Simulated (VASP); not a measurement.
# Si (I4_1/amd) in VASP: single point with r2SCAN+D3(BJ)

Aim: the single point of Si with r2SCAN+D3(BJ).

Program: VASP 6.6.1. These are calculated values, not measurements. Logs are shortened: lines on timing, memory, paths and dates and some standing lists are left out, and cuts for length are marked.

### Step 1. The cell of the first run

The structure is tetragonal, space group I4_1/amd (No. 141). The conventional cell has a = 4.743 Å, b = 4.743 Å, c = 2.659 Å, α = 90.00°, β = 90.00°, γ = 90.00°. Si (site symmetry -4m2) has 10 Si at 2.46 to 3.10 Å within 3.3 Å.

### Step 2. Single point, r2SCAN+D3(BJ)

POSCAR

```
Si
1.0
   -2.3713723000      2.3713723000      1.3292653900
    2.3713723000     -2.3713723000      1.3292653900
    2.3713723000      2.3713723000     -1.3292653900
Si
2
Direct
    0.2500000000      0.7500000000      0.5000000000
    0.5000000000      0.5000000000      0.0000000000
```

INCAR.step1

```
PREC = Accurate
ENCUT = 550
ISMEAR = -1
SIGMA = 0.05
LREAL = F
LASPH = T
NELM = 120
NBANDS = 11
GGA = PE
ALGO = Normal
EDIFF = 1E-5
LWAVE = T
LCHARG = F
GGA_COMPAT = F
```

INCAR.step2

```
PREC = Accurate
ENCUT = 550
EDIFF = 1E-6
ISMEAR = -1
SIGMA = 0.05
LREAL = F
LASPH = T
NELM = 120
ALGO = Normal
ISIF = 2
LWAVE = F
LCHARG = F
METAGGA = R2SCAN
LMIXTAU = T
IVDW = 12
VDW_S6 = 1.0
VDW_S8 = 0.78981345
VDW_A1 = 0.49484001
VDW_A2 = 5.73083694
NBANDS = 11
ISTART = 1
GGA_COMPAT = F
```

KPOINTS

```
Automatic mesh
0
Gamma
  6 6 6
```

Potentials or basis: VASP PAW PBE potentials, release 64 (Si).

Command:

```console
$ cat potpaw_PBE.64/Si/POTCAR > POTCAR
$ cp INCAR.step1 INCAR
$ mpirun -np 1 vasp_std > vasp.out
$ cp INCAR.step2 INCAR
$ mpirun -np 1 vasp_std > vasp.out
```

OUTCAR:

```text
PREC = Accurate
   ENCUT = 550
   EDIFF = 1E-6
   ISMEAR = -1
   LREAL = F
   LASPH = T
   NELM = 120
   ISIF = 2
   METAGGA = R2SCAN
   IVDW = 12
   ISTART = 1
 IVDW          = 12

 ion  position               nearest neighbor table
   1  0.250  0.750  0.500-   2 2.46   2 2.46   2 2.46   2 2.46   2 3.10   2 3.10   2 3.10   2 3.10

   2  0.500  0.500  0.000-   1 2.46   1 2.46   1 2.46   1 2.46   1 3.10   1 3.10   1 3.10   1 3.10

  LATTYP: Found a body centered tetragonal cell.
 ALAT       =     4.7427446000
 C/A-ratio  =     0.5605468994

  Lattice vectors:

 A1 = (  -2.3713723000,   2.3713723000,   1.3292653900)
 A2 = (   2.3713723000,  -2.3713723000,   1.3292653900)
 A3 = (   2.3713723000,   2.3713723000,  -1.3292653900)

Analysis of symmetry for initial positions (statically):
=====================================================================
 Subroutine PRICEL returns:
 Original cell was already a primitive cell.

 Routine SETGRP: Setting up the symmetry group for a
 body centered tetragonal supercell.

 Subroutine GETGRP returns: Found 16 space group operations
 (whereof  8 operations were pure point group operations)
 out of a pool of 16 trial point group operations.

The static configuration has the point symmetry D_2d.
 The point group associated with its full space group is D_4h.

Analysis of symmetry for dynamics (positions and initial velocities):
=====================================================================
 Subroutine PRICEL returns:
 Original cell was already a primitive cell.

 Routine SETGRP: Setting up the symmetry group for a
 body centered tetragonal supercell.

 Subroutine GETGRP returns: Found 16 space group operations
 (whereof  8 operations were pure point group operations)
 out of a pool of 16 trial point group operations.

The dynamic configuration has the point symmetry D_2d.
 The point group associated with its full space group is D_4h.

 Subroutine INISYM returns: Found 16 space group operations
 (whereof  8 operations are pure point group operations),
 and found     1 'primitive' translations

----------------------------------------------------------------------------------------

                                     Primitive cell

  volume of cell :      29.9000

  direct lattice vectors                    reciprocal lattice vectors
    -2.371372300  2.371372300  1.329265390     0.000000000  0.210848377  0.376147610
     2.371372300 -2.371372300  1.329265390     0.210848377  0.000000000  0.376147610
     2.371372300  2.371372300 -1.329265390     0.210848377  0.210848377  0.000000000

  length of vectors
     3.607458891  3.607458891  3.607458891     0.431212317  0.431212317  0.298184634

  position of ions in fractional coordinates (direct lattice)
     0.250000000  0.750000000  0.500000000
     0.500000000  0.500000000  0.000000000

  ion indices of the primitive-cell ions
   primitive index   ion index
                 1           1
                 2           2

----------------------------------------------------------------------------------------

 KPOINTS: Automatic mesh

Automatic generation of k-mesh.
 Grid dimensions read from file:
 generate k-points for:    6    6    6

 Generating k-lattice:

  Cartesian coordinates                     Fractional coordinates (reciprocal lattice)
     0.000000000  0.035141396  0.062691268     0.166666667 -0.000000000  0.000000000
     0.035141396  0.000000000  0.062691268    -0.000000000  0.166666667  0.000000000
     0.035141396  0.035141396  0.000000000     0.000000000  0.000000000  0.166666667

  Length of vectors
     0.071868720  0.071868720  0.049697439

  Shift w.r.t. Gamma in fractional coordinates (k-lattice)
     0.000000000  0.000000000  0.000000000

 Subroutine IBZKPT returns following result:
 ===========================================

 Found     30 irreducible k-points:

 Following reciprocal coordinates:
            Coordinates               Weight
  0.000000  0.000000  0.000000      1.000000
  0.166667  0.000000  0.000000      8.000000
  0.333333  0.000000  0.000000      8.000000
  0.500000  0.000000 -0.000000      4.000000
  0.166667  0.166667  0.000000      8.000000
  0.333333  0.166667  0.000000     16.000000
[... 16 lines left out ...]
 -0.333333 -0.333333  0.166667      8.000000
 -0.166667 -0.333333  0.166667      8.000000
 [... further k-points ...]
   k-points           NKPTS =     30   k-points in BZ     NKDIM =     30   number of bands    NBANDS=     11
   number of dos      NEDOS =    301   number of ions     NIONS =      2
   total plane-waves  NPLWV =  21952
   dimension x,y,z NGX =    28 NGY =   28 NGZ =   28
   dimension x,y,z NGXF=    56 NGYF=   56 NGZF=   56
   ions per type =               2
   NGX,Y,Z   is equivalent  to a cutoff of  12.90, 12.90, 12.90 a.u.
   NGXF,Y,Z  is equivalent  to a cutoff of  25.81, 25.81, 25.81 a.u.
 SYSTEM =  unknown system
   PREC   = accura    normal or accurate (medium, high low for compatibility)
   ISTART =      1    job   : 0-new  1-cont  2-samecut
   ICHARG =      0    charge: 1-file 2-atom 10-const
   ISPIN  =      1    spin polarized calculation?
   LNONCOLLINEAR =      F non collinear calculations
   LSORBIT =      F    spin-orbit coupling
   LASPH  =      T    aspherical Exc in radial PAW
   ENCUT  =  550.0 eV  40.42 Ry    6.36 a.u.   6.90  6.90  6.90*2*pi/ulx,y,z
   NELM   =    120;   NELMIN=  2; NELMDL=  0     # of ELM steps
   EDIFF  = 0.1E-05   stopping-criterion for ELM
   LREAL  =      F    real-space projection
   EDIFFG = 0.1E-04   stopping-criterion for IOM
   NSW    =      0    number of steps for IOM
   IBRION =     -1    ionic relax: 0-MD 1-quasi-New 2-CG
   NFREE  =      0    steps in history (QN), initial steepest desc. (CG)
   ISIF   =      2    stress and relaxation
   ISYM   =      2    0-nonsym 1-usesym 2-fastsym
   POTIM  = 0.5000    time-step for ionic-motion
   TEBEG  =    0.0;   TEEND  =   0.0 temperature during run
   PSTRESS=    0.0 pullay stress
   NELECT =       8.0000    total number of electrons
   NUPDOWN=      -1.0000    fix difference up-down
   EMIN   =  10.00;   EMAX   =-10.00  energy-range for DOS
   EFERMI =   0.00;   METHOD = LEGACY
   ISMEAR =    -1;   SIGMA  =   0.05  broadening in eV -4-tet -1-fermi 0-gaus
   EFERMI_NEDOS =   21; number of points for ismear=-14 and -15
   IALGO  =     38    algorithm
   IMIX   =      4    mixing-type and parameters
     AMIX     =   0.40;   BMIX     =  1.00
     AMIX_MAG =   1.60;   BMIX_MAG =  1.00
  volume/ion in A,a.u.               =      14.95       100.89
  Fermi-wavevector in a.u.,A,eV,Ry     =   1.054908  1.993486 15.140973  1.112830
  Thomas-Fermi vector in A             =   2.190086
   LORBIT       =      0    0 simple, 1 ext, 2 COOP (PROOUT), +10 PAW based schemes
   METAGGA = R2SCAN    functional components
   LHFCALC =     F    Hartree Fock is set to
   AEXX    =    0.0000 exact exchange contribution
   IVDW    =    12    specifies the selected vdW correction
   LEPSILON=     F    determine dielectric tensor
   LRPA    =     F    only Hartree local field effects (RPA)
 non-spin polarized calculation
  energy-cutoff  :      550.00
  volume of cell :       29.90
 maximum number of plane-waves:       890
   NGX = 13   NGY = 13   NGZ = 13

 number of electron       8.0000000 magnetization

 Free energy of the ion-electron system (eV)
  ---------------------------------------------------
  ext. energy  EPLUGINS =         0.00000000
  ---------------------------------------------------
  free energy    TOTEN  =       -16.61739298 eV

  energy without entropy =      -16.60913222  energy(sigma->0) =      -16.61326260

 E-fermi :   9.6380     XC(G=0): -11.5833

 val. band max:        9.5476076303   @ k =   0.3333   0.1667   0.0000
 cond. band min:       9.7095806847   @ k =  -0.1667   0.3333   0.1667
 fundamental gap:      0.1619730544
 Fermi energy:         9.6380283668

 k-point     1 :       0.0000    0.0000    0.0000
  band No.  band energies     occupation
      1      -5.2669      2.00000
      2       6.7344      2.00000
      3       6.7344      2.00000
      4       7.7208      2.00000
      5      11.2614      0.00000
      6      17.3215      0.00000
      7      19.1034      0.00000
      8      19.1034      0.00000
      9      19.1654      0.00000
     10      20.2218      0.00000
     11      20.9046      0.00000

 k-point     2 :       0.1667    0.0000    0.0000
  band No.  band energies     occupation
      1      -4.4809      2.00000
      2       5.7632      2.00000
      3       6.5352      2.00000
      4       9.8881      0.01338
      5      12.8415      0.00000
      6      13.7484      0.00000
      7      14.4638      0.00000
      8      17.0558      0.00000
      9      17.2111      0.00000
     10      18.5833      0.00000
     11      21.3893      0.00000

 k-point     3 :       0.3333    0.0000    0.0000
  band No.  band energies     occupation
      1      -2.1478      2.00000
      2       5.6762      2.00000
      3       6.7958      2.00000
      4       7.1429      2.00000
      5      10.4114      0.00000
      6      12.5717      0.00000
      7      14.3236      0.00000
      8      15.1130      0.00000
      9      16.7836      0.00000
     10      17.2888      0.00000
     11      22.9728      0.00000

 k-point     4 :       0.5000    0.0000   -0.0000
  band No.  band energies     occupation
      1       1.2729      2.00000
      2       2.1118      2.00000
      3       7.1116      2.00000
      4       7.4263      2.00000
      5       7.9185      2.00000
      6      10.6274      0.00000
      7      14.3603      0.00000
      8      15.3292      0.00000
      9      19.3258      0.00000
     10      21.6538      0.00000
     11      21.7270      0.00000

 k-point     5 :       0.1667    0.1667    0.0000
  band No.  band energies     occupation
      1      -2.5160      2.00000
      2       5.8839      2.00000
      3       7.9540      2.00000
      4       8.4823      2.00000
      5       9.9042      0.00971
      6      12.0177      0.00000
      7      13.5521      0.00000
      8      13.8468      0.00000
      9      16.2662      0.00000
     10      18.1062      0.00000
     11      20.7926      0.00000
[... 211 lines left out ...]
 k-point    21 :      -0.3333    0.5000    0.1667
  band No.  band energies     occupation
      1      -1.5280      2.00000
      2       0.6190      2.00000
      3       5.1181      2.00000
      4       7.1531      2.00000
      5      10.2084      0.00002
      6      16.5439      0.00000
      7      17.6624      0.00000
      8      19.4837      0.00000
      9      20.9070      0.00000
     10      22.9723      0.00000
     11      23.2780      0.00000

 k-point    22 :      -0.1667    0.5000    0.1667
  band No.  band energies     occupation
      1       0.0279      2.00000
      2       3.5761      2.00000
      3       5.0255      2.00000
      4       5.1184      2.00000
      5       8.5559      2.00000
      6      13.2961      0.00000
      7      14.3693      0.00000
      8      19.2120      0.00000
      9      21.7806      0.00000
     10      22.4140      0.00000
     11      22.5531      0.00000

 k-point    23 :      -0.3333   -0.3333    0.1667
  band No.  band energies     occupation
      1       1.7053      2.00000
      2       1.8292      2.00000
      3       4.5602      2.00000
      4       6.2183      2.00000
      5       6.4210      2.00000
      6      13.3506      0.00000
      7      16.7207      0.00000
      8      17.8849      0.00000
      9      22.3567      0.00000
     10      22.6286      0.00000
     11      23.2777      0.00000

 k-point    24 :      -0.1667   -0.3333    0.1667
  band No.  band energies     occupation
      1       0.1951      2.00000
      2       4.5419      2.00000
      3       6.1454      2.00000
      4       7.0086      2.00000
      5       8.3157      2.00000
      6      11.4689      0.00000
      7      12.1234      0.00000
      8      14.9572      0.00000
      9      17.6426      0.00000
     10      21.2107      0.00000
     11      24.8269      0.00000

 [... further k-points ...]

------------------------ aborting loop because EDIFF is reached ----------------------------------------

 Edisp (eV)   -0.39231

 E8    (eV) :    -0.1244

  FORCE on cell =-STRESS in cart. coord.  units (eV):
  Direction    XX          YY          ZZ          XY          YZ          ZX
  --------------------------------------------------------------------------------------
  -------------------------------------------------------------------------------------
  Total       0.51675     0.51675    -1.01088     0.00000     0.00000     0.00000
  in kB      27.69000    27.69000   -54.16746     0.00000     0.00000     0.00000
  external pressure =        0.40 kB  Pullay stress =        0.00 kB

 VOLUME and BASIS-vectors are now :
 -----------------------------------------------------------------------------
  energy-cutoff  :      550.00
  volume of cell :       29.90
      direct lattice vectors                 reciprocal lattice vectors
    -2.371372300  2.371372300  1.329265390     0.000000000  0.210848377  0.376147610
     2.371372300 -2.371372300  1.329265390     0.210848377  0.000000000  0.376147610
     2.371372300  2.371372300 -1.329265390     0.210848377  0.210848377  0.000000000

 POSITION                                       TOTAL-FORCE (eV/Angst)
 -----------------------------------------------------------------------------------
      2.37137      0.00000      0.66463        -0.000000      0.000000     -0.000000
      0.00000      0.00000      1.32927         0.000000     -0.000000      0.000000
 -----------------------------------------------------------------------------------
    total drift:                                0.000000      0.000000      0.000000

  FREE ENERGIE OF THE ION-ELECTRON SYSTEM (eV)
  ---------------------------------------------------
  free  energy   TOTEN  =       -17.0097031481 eV

  energy  without entropy=      -17.0014423842  energy(sigma->0) =      -17.00557277
```

It took 66 s on 1 thread of Intel Xeon 8259CL, shared host; peak memory 0.17 GiB.

Results:

| Item | Value |
| --- | --- |
| Free energy | -17.0097 eV |
| Pressure | 0.0 GPa |
| Band gap on the k mesh | zero (band 4 reaches 11.93 eV, above the bottom of band 5 at 4.60 eV) |
| Dispersion energy per atom | -0.196 eV |

Stress tensor (GPa, compression positive):
```
 2.77  0.00  0.00
 0.00  2.77  0.00
 0.00  0.00 -5.42
```

Caveat: the k points lie up to 0.45 Å⁻¹ apart; the PAW data sets were made with another functional, which shifts forces and pressure a little; pairwise dispersion overbinds metals, which lowers pressure and volume.
